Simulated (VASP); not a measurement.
# ZrVSi (P4/nmm) in VASP: further runs

Runs on ZrVSi. Level: PBEsol. Tasks: single point, relaxation of cell and atoms.

Program: VASP 6.6.1. These are calculated values, not measurements. Logs are shortened: lines on timing, memory, paths and dates and some standing lists are left out, and cuts for length are marked.

## Step 1: The cell of the first run

Symmetry: P4/nmm, No. 129, tetragonal system. The conventional cell has a = 3.665 Å, b = 3.665 Å, c = 7.205 Å, α = 90.00°, β = 90.00°, γ = 90.00°. Within 3.7 Å of Zr (site symmetry 4mm) lie 5 Si at 2.72 to 2.85 Å and 4 V at 3.17 Å and 8 Zr at 3.29 to 3.66 Å. Within 3.4 Å of V (site symmetry -4m2) lie 4 Si at 2.55 Å and 4 V at 2.59 Å and 4 Zr at 3.17 Å. Within 3.4 Å of Si (site symmetry 4mm) lie 4 V at 2.55 Å and 5 Zr at 2.72 to 2.85 Å.

## Step 2: Single point, PBEsol

The input, INCAR:

```
ALGO = Fast
EDIFF = 1E-6
ENCUT = 520
GGA = PS
ISIF = 2
ISMEAR = 0
LASPH = True
LCHARG = True
LELF = True
LREAL = False
LVHAR = True
LWAVE = False
NBANDS = 38
NELM = 60
PREC = Accurate
SIGMA = 0.1
```

The input, KPOINTS:

```
k-points
0
Gamma
  10 10 6
```

The input, POSCAR:

```
ZrVSi
1.0
    3.6647147533      0.0000000000      0.0000000000
    0.0000000000      3.6647147533      0.0000000000
    0.0000000000      0.0000000000      7.2049641100
Zr V Si
2 2 2
Direct
    0.5000000000      0.0000000000      0.6411514027
    0.0000000000      0.5000000000      0.3588485973
    0.0000000000      0.0000000000      0.0000000000
    0.5000000000      0.5000000000      0.0000000000
    0.5000000000      0.0000000000      0.2451500969
    0.0000000000      0.5000000000      0.7548499031
```

Potentials or basis: VASP PAW PBE potentials, release 64 (Zr_sv, V_sv, Si).

Run with:

```
$ cat potpaw_PBE.64/Zr_sv/POTCAR potpaw_PBE.64/V_sv/POTCAR potpaw_PBE.64/Si/POTCAR > POTCAR
$ mpirun -np 1 vasp_std > vasp.out
```

OUTCAR:

```text
EDIFF = 1E-6
   ENCUT = 520
   GGA = PS
   ISIF = 2
   ISMEAR = 0
   LASPH = True
   LREAL = False
   NELM = 60
   PREC = Accurate

 ion  position               nearest neighbor table
   1  0.500  0.000  0.641-   6 2.72   6 2.72   6 2.72   6 2.72   5 2.85   3 3.17   3 3.17   4 3.17
                             4 3.17   2 3.29   2 3.29   2 3.29   2 3.29
   2  0.000  0.500  0.359-   5 2.72   5 2.72   5 2.72   5 2.72   6 2.85   3 3.17   4 3.17   4 3.17
                             3 3.17   1 3.29   1 3.29   1 3.29   1 3.29
   3  0.000  0.000  0.000-   5 2.55   6 2.55   6 2.55   5 2.55   4 2.59   4 2.59   4 2.59   4 2.59
                             1 3.17   2 3.17   2 3.17   1 3.17
   4  0.500  0.500  0.000-   5 2.55   6 2.55   5 2.55   6 2.55   3 2.59   3 2.59   3 2.59   3 2.59
                             2 3.17   1 3.17   2 3.17   1 3.17
   5  0.500  0.000  0.245-   3 2.55   4 2.55   4 2.55   3 2.55   2 2.72   2 2.72   2 2.72   2 2.72
                             1 2.85
   6  0.000  0.500  0.755-   3 2.55   4 2.55   3 2.55   4 2.55   1 2.72   1 2.72   1 2.72   1 2.72
                             2 2.85

  LATTYP: Found a simple tetragonal cell.
 ALAT       =     3.6647147533
 C/A-ratio  =     1.9660368119

  Lattice vectors:

 A1 = (   3.6647147533,   0.0000000000,   0.0000000000)
 A2 = (   0.0000000000,   3.6647147533,   0.0000000000)
 A3 = (   0.0000000000,   0.0000000000,   7.2049641100)

Analysis of symmetry for initial positions (statically):
=====================================================================
 Subroutine PRICEL returns:
 Original cell was already a primitive cell.

 Routine SETGRP: Setting up the symmetry group for a
 simple tetragonal supercell.

 Subroutine GETGRP returns: Found 16 space group operations
 (whereof  8 operations were pure point group operations)
 out of a pool of 16 trial point group operations.

The static configuration has the point symmetry D_2d.
 The point group associated with its full space group is D_4h.

Analysis of symmetry for dynamics (positions and initial velocities):
=====================================================================
 Subroutine PRICEL returns:
 Original cell was already a primitive cell.

 Routine SETGRP: Setting up the symmetry group for a
 simple tetragonal supercell.

 Subroutine GETGRP returns: Found 16 space group operations
 (whereof  8 operations were pure point group operations)
 out of a pool of 16 trial point group operations.

The dynamic configuration has the point symmetry D_2d.
 The point group associated with its full space group is D_4h.

 Subroutine INISYM returns: Found 16 space group operations
 (whereof  8 operations are pure point group operations),
 and found     1 'primitive' translations

----------------------------------------------------------------------------------------

                                     Primitive cell

  volume of cell :      96.7636

  direct lattice vectors                    reciprocal lattice vectors
     3.664714753  0.000000000  0.000000000     0.272872534  0.000000000  0.000000000
     0.000000000  3.664714753  0.000000000     0.000000000  0.272872534  0.000000000
     0.000000000  0.000000000  7.204964110     0.000000000  0.000000000  0.138793197

  length of vectors
     3.664714753  3.664714753  7.204964110     0.272872534  0.272872534  0.138793197

  position of ions in fractional coordinates (direct lattice)
     0.500000000  0.000000000  0.641151403
     0.000000000  0.500000000  0.358848597
     0.000000000  0.000000000  0.000000000
     0.500000000  0.500000000  0.000000000
     0.500000000  0.000000000  0.245150097
     0.000000000  0.500000000  0.754849903

  ion indices of the primitive-cell ions
   primitive index   ion index
                 1           1
                 2           2
                 3           3
                 4           4
                 5           5
                 6           6

----------------------------------------------------------------------------------------

 KPOINTS: k-points

Automatic generation of k-mesh.
 Grid dimensions read from file:
 generate k-points for:   10   10    6

 Generating k-lattice:

  Cartesian coordinates                     Fractional coordinates (reciprocal lattice)
     0.027287253  0.000000000  0.000000000     0.100000000  0.000000000  0.000000000
     0.000000000  0.027287253  0.000000000     0.000000000  0.100000000  0.000000000
     0.000000000  0.000000000  0.023132199     0.000000000  0.000000000  0.166666667

  Length of vectors
     0.027287253  0.027287253  0.023132199

  Shift w.r.t. Gamma in fractional coordinates (k-lattice)
     0.000000000  0.000000000  0.000000000

 Subroutine IBZKPT returns following result:
 ===========================================

 Found     84 irreducible k-points:

 Following reciprocal coordinates:
            Coordinates               Weight
  0.000000  0.000000  0.000000      1.000000
  0.100000  0.000000  0.000000      4.000000
  0.200000  0.000000  0.000000      4.000000
  0.300000  0.000000  0.000000      4.000000
  0.400000  0.000000  0.000000      4.000000
  0.500000  0.000000  0.000000      2.000000
[... 16 lines left out ...]
  0.100000  0.000000  0.166667      8.000000
  0.200000  0.000000  0.166667      8.000000
 [... further k-points ...]
   k-points           NKPTS =     84   k-points in BZ     NKDIM =     84   number of bands    NBANDS=     38
   number of dos      NEDOS =    301   number of ions     NIONS =      6
   total plane-waves  NPLWV =  42336
   dimension x,y,z NGX =    28 NGY =   28 NGZ =   54
   dimension x,y,z NGXF=    56 NGYF=   56 NGZF=  108
   ions per type =               2   2   2
   NGX,Y,Z   is equivalent  to a cutoff of  12.70, 12.70, 12.46 a.u.
   NGXF,Y,Z  is equivalent  to a cutoff of  25.40, 25.40, 24.92 a.u.
 SYSTEM =  unknown system
   PREC   = accura    normal or accurate (medium, high low for compatibility)
   ISTART =      0    job   : 0-new  1-cont  2-samecut
   ICHARG =      2    charge: 1-file 2-atom 10-const
   ISPIN  =      1    spin polarized calculation?
   LNONCOLLINEAR =      F non collinear calculations
   LSORBIT =      F    spin-orbit coupling
   LASPH  =      T    aspherical Exc in radial PAW
   ENCUT  =  520.0 eV  38.22 Ry    6.18 a.u.   6.81  6.81 13.40*2*pi/ulx,y,z
   NELM   =     60;   NELMIN=  2; NELMDL= -5     # of ELM steps
   EDIFF  = 0.1E-05   stopping-criterion for ELM
   LREAL  =      F    real-space projection
   EDIFFG = 0.1E-04   stopping-criterion for IOM
   NSW    =      0    number of steps for IOM
   IBRION =     -1    ionic relax: 0-MD 1-quasi-New 2-CG
   NFREE  =      0    steps in history (QN), initial steepest desc. (CG)
   ISIF   =      2    stress and relaxation
   ISYM   =      2    0-nonsym 1-usesym 2-fastsym
   POTIM  = 0.5000    time-step for ionic-motion
   TEBEG  =    0.0;   TEEND  =   0.0 temperature during run
   PSTRESS=    0.0 pullay stress
   NELECT =      58.0000    total number of electrons
   NUPDOWN=      -1.0000    fix difference up-down
   EMIN   =  10.00;   EMAX   =-10.00  energy-range for DOS
   EFERMI =   0.00;   METHOD = LEGACY
   ISMEAR =     0;   SIGMA  =   0.10  broadening in eV -4-tet -1-fermi 0-gaus
   EFERMI_NEDOS =   21; number of points for ismear=-14 and -15
   IALGO  =     68    algorithm
   IMIX   =      4    mixing-type and parameters
     AMIX     =   0.40;   BMIX     =  1.00
     AMIX_MAG =   1.60;   BMIX_MAG =  1.00
  volume/ion in A,a.u.               =      16.13       108.83
  Fermi-wavevector in a.u.,A,eV,Ry     =   1.380321  2.608429 25.922992  1.905286
  Thomas-Fermi vector in A             =   2.505209
   LORBIT       =      0    0 simple, 1 ext, 2 COOP (PROOUT), +10 PAW based schemes
   GGA     = PS    functional components
   LHFCALC =     F    Hartree Fock is set to
   AEXX    =    0.0000 exact exchange contribution
   IVDW    =     0    specifies the selected vdW correction
   LEPSILON=     F    determine dielectric tensor
   LRPA    =     F    only Hartree local field effects (RPA)
 non-spin polarized calculation
 RMM-DIIS sequential band-by-band and
 Gauss-broadening in eV      SIGMA  =   0.10
  energy-cutoff  :      520.00
  volume of cell :       96.76
 maximum number of plane-waves:      2636
 NGX is ok and might be reduce to    28
   NGX = 13   NGY = 13   NGZ = 27

 number of electron      58.0000017 magnetization

 Free energy of the ion-electron system (eV)
  ---------------------------------------------------
  ext. energy  EPLUGINS =         0.00000000
  ---------------------------------------------------
  free energy    TOTEN  =       -53.77136243 eV

  energy without entropy =      -53.75731664  energy(sigma->0) =      -53.76433954

 E-fermi :   9.6262     XC(G=0): -11.9645

 val. band max:        9.6175747968   @ k =   0.0000   0.0000   0.0000
 cond. band min:       9.6333932231   @ k =   0.5000   0.1000   0.3333
 fundamental gap:      0.0158184264
 Fermi energy:         9.6262186015

 k-point     1 :       0.0000    0.0000    0.0000
  band No.  band energies     occupation
      1     -54.0817      2.00000
      2     -53.9075      2.00000
      3     -38.5814      2.00000
      4     -38.5121      2.00000
      5     -28.2279      2.00000
      6     -28.2279      2.00000
[... 30 lines left out ...]
     37      12.3409      0.00000
     38      12.3499      0.00000

 k-point     2 :       0.1000    0.0000    0.0000
  band No.  band energies     occupation
      1     -54.0774      2.00000
      2     -53.9117      2.00000
      3     -38.5787      2.00000
      4     -38.5129      2.00000
      5     -28.2167      2.00000
      6     -28.2148      2.00000
[... 30 lines left out ...]
     37      12.2635      0.00000
     38      12.7025      0.00000

 k-point     3 :       0.2000    0.0000    0.0000
  band No.  band energies     occupation
      1     -54.0649      2.00000
      2     -53.9239      2.00000
      3     -38.5714      2.00000
      4     -38.5153      2.00000
      5     -28.1835      2.00000
      6     -28.1768      2.00000
[... 30 lines left out ...]
     37      12.2747      0.00000
     38      12.3493      0.00000

 k-point     4 :       0.3000    0.0000    0.0000
  band No.  band energies     occupation
      1     -54.0455      2.00000
      2     -53.9431      2.00000
      3     -38.5607      2.00000
      4     -38.5199      2.00000
      5     -28.1301      2.00000
      6     -28.1173      2.00000
[... 30 lines left out ...]
     37      12.3357      0.00000
     38      12.5569      0.00000
[... 703 lines left out ...]
      4     -38.5121      2.00000
      5     -28.2279      2.00000
      6     -28.2279      2.00000
[... 30 lines left out ...]
     37      12.4383      0.00000
     38      12.6672      0.00000

 k-point    23 :       0.1000    0.0000    0.1667
  band No.  band energies     occupation
      1     -54.0774      2.00000
      2     -53.9117      2.00000
      3     -38.5788      2.00000
      4     -38.5128      2.00000
      5     -28.2167      2.00000
      6     -28.2148      2.00000
[... 30 lines left out ...]
     37      12.5099      0.00000
     38      12.5576      0.00000

 k-point    24 :       0.2000    0.0000    0.1667
  band No.  band energies     occupation
      1     -54.0649      2.00000
      2     -53.9239      2.00000
      3     -38.5714      2.00000
      4     -38.5153      2.00000
      5     -28.1835      2.00000
      6     -28.1768      2.00000
[... 30 lines left out ...]
     37      12.2006      0.00000
     38      12.5540      0.00000

 [... further k-points ...]

------------------------ aborting loop because EDIFF is reached ----------------------------------------

  FORCE on cell =-STRESS in cart. coord.  units (eV):
  Direction    XX          YY          ZZ          XY          YZ          ZX
  --------------------------------------------------------------------------------------
  -------------------------------------------------------------------------------------
  Total       -1.0836794     -1.0836794     -1.1016657      0.0000000     -0.0000000     -0.0000000
  in kB      -17.9431730    -17.9431730    -18.2409824      0.0000000     -0.0000000     -0.0000000
  external PRESSURE =     -18.0424428 kB  Pullay stress =       0.0000000 kB

 VOLUME and BASIS-vectors are now :
 -----------------------------------------------------------------------------
  energy-cutoff  :      520.00
  volume of cell :       96.76
      direct lattice vectors                 reciprocal lattice vectors
     3.664714753  0.000000000  0.000000000     0.272872534  0.000000000  0.000000000
     0.000000000  3.664714753  0.000000000     0.000000000  0.272872534  0.000000000
     0.000000000  0.000000000  7.204964110     0.000000000  0.000000000  0.138793197

 POSITION                                       TOTAL-FORCE (eV/Angst)
 -----------------------------------------------------------------------------------
      1.83236      0.00000      4.61947         0.000000      0.000000     -0.003290
      0.00000      1.83236      2.58549        -0.000000      0.000000      0.003290
      0.00000      0.00000      0.00000         0.000000     -0.000000      0.000000
      1.83236      1.83236      0.00000         0.000000      0.000000      0.000000
      1.83236      0.00000      1.76630         0.000000     -0.000000      0.003810
      0.00000      1.83236      5.43867         0.000000     -0.000000     -0.003810
 -----------------------------------------------------------------------------------
    total drift:                                0.000000      0.000000      0.000000

  FREE ENERGIE OF THE ION-ELECTRON SYSTEM (eV)
  ---------------------------------------------------
  free  energy   TOTEN  =       -53.7713624280 eV

  energy  without entropy=      -53.7573166430  energy(sigma->0) =      -53.76433954
```

Run time: 8.7 min. Hardware: 1 thread of Intel Xeon Platinum 8259CL at 2.50GHz (Skylake/Cascade Lake), shared host; peak memory 0.39 GiB.

What came out:

* Free energy: -53.7714 eV
* Pressure: -1.8 GPa
* Largest force: 0.004 eV/Å
* Band gap on the k mesh: zero (bands 29 and 30 overlap by 1.24 eV)

Forces in eV/Å, atoms in the order of the input:
```
Zr   0.000  0.000 -0.003
Zr   0.000  0.000  0.003
V    0.000  0.000  0.000
V    0.000  0.000  0.000
Si   0.000  0.000  0.004
Si   0.000  0.000 -0.004
```

Caveat: the PAW data sets were made with another functional, which shifts forces and pressure a little.

## Step 3: Relaxation of cell and atoms, PBEsol

This run uses another cell than the first one, of 16.41 Å³/atom.

The input, INCAR:

```
SYSTEM = ZrVSi
PREC = Accurate
ENCUT = 600
EDIFF = 1E-7
ISMEAR = 0
SIGMA = 0.1
LREAL = .FALSE.
LASPH = .TRUE.
NELM = 60
ALGO = Fast
ISIF = 3
LWAVE = .FALSE.
LCHARG = .FALSE.
GGA = PS
IBRION = 2
NSW = 100
EDIFFG = -0.05
```

The input, KPOINTS:

```
Automatic mesh
0
G
  6 6 4
  0 0 0
```

The input, POSCAR:

```
ZrVSi
1.0
    3.6950000000      0.0000000000      0.0000000000
    0.0000000000      3.6950000000      0.0000000000
    0.0000000000      0.0000000000      7.2120000000
Zr V Si
2 2 2
Direct
    0.5000000000      0.0000000000      0.6400000000
    0.0000000000      0.5000000000      0.3600000000
    0.0000000000      0.0000000000      0.0000000000
    0.5000000000      0.5000000000      0.0000000000
    0.5000000000      0.0000000000      0.2550000000
    0.0000000000      0.5000000000      0.7450000000
```

Potentials or basis: VASP PAW PBE potentials, release 64 (Zr_sv, V_sv, Si).

Run with:

```
$ cat potpaw_PBE.64/Zr_sv/POTCAR potpaw_PBE.64/V_sv/POTCAR potpaw_PBE.64/Si/POTCAR > POTCAR
$ mpirun -np 1 vasp_std > vasp.out
```

Run time: 37 min. Hardware: 1 thread of Intel Xeon Platinum 8259CL at 2.50GHz (Skylake/Cascade Lake), shared host; peak memory 0.31 GiB.

The run converged. Its results:

- Free energy: -53.7691 eV
- Relaxed volume: 15.98 Å³/atom
- Relaxed cell: a = 3.658 Å, b = 3.658 Å, c = 7.166 Å, α = 90.00°, β = 90.00°, γ = 90.00°
- Space group after relaxing (to 0.1 Å): P4/nmm (No. 129)
- Energy gained by relaxing: 18.5 meV/atom
- Ionic steps: 6
- Pressure after relaxing: -0.1 GPa
- Largest force after relaxing: 0.031 eV/Å
- Band gap on the k mesh: zero (bands 29 and 30 overlap by 1.31 eV)

Forces in eV/Å, atoms in the order of the input:
```
Zr   0.000  0.000 -0.031
Zr   0.000  0.000  0.031
V    0.000  0.000  0.000
V    0.000  0.000  0.000
Si   0.000  0.000 -0.007
Si   0.000  0.000  0.007
```

Stress tensor (GPa, compression positive):
```
-0.24  0.00  0.00
 0.00 -0.24  0.00
 0.00  0.00  0.08
```

Step by step:
```tsv
step	energy change (eV)	largest force (eV/Å)	pressure (GPa)	volume (Å³)
1	0.0000	0.8616	-4.73	98.47
2	-0.0072	0.2760	7.74	91.72
3	-0.0767	0.5918	1.23	94.92
4	-0.1061	0.2213	0.43	95.48
5	-0.1097	0.1182	0.08	95.76
6	-0.1109	0.0310	-0.14	95.89
```

Final structure:
```
Zr V Si
1.0
     3.65803    0.00000    0.00000
     0.00000    3.65803    0.00000
     0.00000    0.00000    7.16637
Zr V Si
2 2 2
Direct
  0.50000 0.00000 0.64210
  0.00000 0.50000 0.35790
  0.00000 0.00000 0.00000
  0.50000 0.50000 0.00000
  0.50000 0.00000 0.24498
  0.00000 0.50000 0.75502
```

Levels at points of the mesh, in eV from the Fermi level:
```csv
k point,band 25,band 26,band 27,band 28,band 29,band 30,band 31,band 32,band 33,band 34
"(0.00, 0.00, 0.00)",-1.60,-0.84,-0.06,0.04,0.04,1.17,1.17,1.61,1.70,2.34
"(0.50, 0.00, 0.00)",-1.23,-1.23,-0.61,-0.61,-0.06,-0.06,0.86,0.86,1.21,1.21
"(0.50, 0.50, 0.00)",-0.88,-0.88,-0.74,-0.74,-0.54,-0.54,1.22,1.22,2.06,2.06
"(0.00, 0.00, 0.50)",-1.15,-1.02,-0.86,-0.27,-0.27,1.50,1.67,1.67,1.69,1.69
"(0.50, 0.00, 0.50)",-1.23,-1.23,-0.12,-0.12,0.21,0.21,0.51,0.51,1.23,1.24
"(0.50, 0.50, 0.50)",-1.32,-1.32,-0.89,-0.89,-0.61,-0.61,1.27,1.27,2.06,2.06
```

Caveat: the PAW data sets were made with another functional, which shifts forces and pressure a little; the relaxation stopped at a loose force limit of 0.05 eV/Å, so its end isn't a converged minimum.
